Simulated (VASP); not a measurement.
A run of VASP 6.6.1 is set up as follows.

INCAR

```
SYSTEM = MnSe
PREC     = Accurate       ! precision mode
ENCUT    = 520            ! plane-wave cutoff, eV
EDIFF    = 1E-7           ! SCF threshold, eV
ISMEAR   = 0              ! smearing method
SIGMA    = 0.1            ! smearing width, eV
LREAL    = .FALSE.        ! projectors in reciprocal space
LASPH    = .TRUE.         ! aspherical terms in the spheres
NELM     = 150            ! most SCF steps
ALGO     = Normal         ! electronic algorithm
ISIF     = 2              ! what is computed and relaxed
LWAVE    = .FALSE.        ! write WAVECAR
LCHARG   = .FALSE.        ! write CHGCAR
ISPIN    = 2              ! spin polarisation
MAGMOM   = 4.38 0         ! initial moments
LORBIT   = 11             ! projections on sites
LMAXMIX  = 4              ! l up to which the mixer works
GGA      = PS             ! functional
NBANDS   = 20             ! bands
```

The input KPOINTS:

```
Automatic mesh
0
G
  14 14 14
  0 0 0
```

Contents of POSCAR:

```
MnSe
1.0
    0.0000000000      2.6489663878      2.6489663878
    2.6489663878      0.0000000000      2.6489663878
    2.6489663878      2.6489663878      0.0000000000
Mn Se
1 1
Direct
    0.0000000000      0.0000000000      0.0000000000
    0.5000000000      0.5000000000      0.5000000000
```

Potentials or basis: VASP PAW PBE potentials, release 64 (Mn_pv, Se).

Command:

```bash
$ cat potpaw_PBE.64/Mn_pv/POTCAR potpaw_PBE.64/Se/POTCAR > POTCAR
$ mpirun -np 1 vasp_std > vasp.out
```

Question: What does it give for the site moments?

Answer: Mn +4.06; Se +0.07 μB.

Question: Predict the net moment.

Answer: 4.45 μB per cell.

Question: Predict the pressure.

Answer: -1.8 GPa.

Caveat: the PAW data sets were made with another functional, which shifts forces and pressure a little; a cell with one magnetic atom can't hold antiferromagnetic order, which such compounds often take.

Time and hardware: the PBEsol single point behind this (2 atoms in its input) needed 64 s (wall time) on one MPI rank of Intel Xeon 6975P-C (Granite Rapids). The host was shared with other jobs.
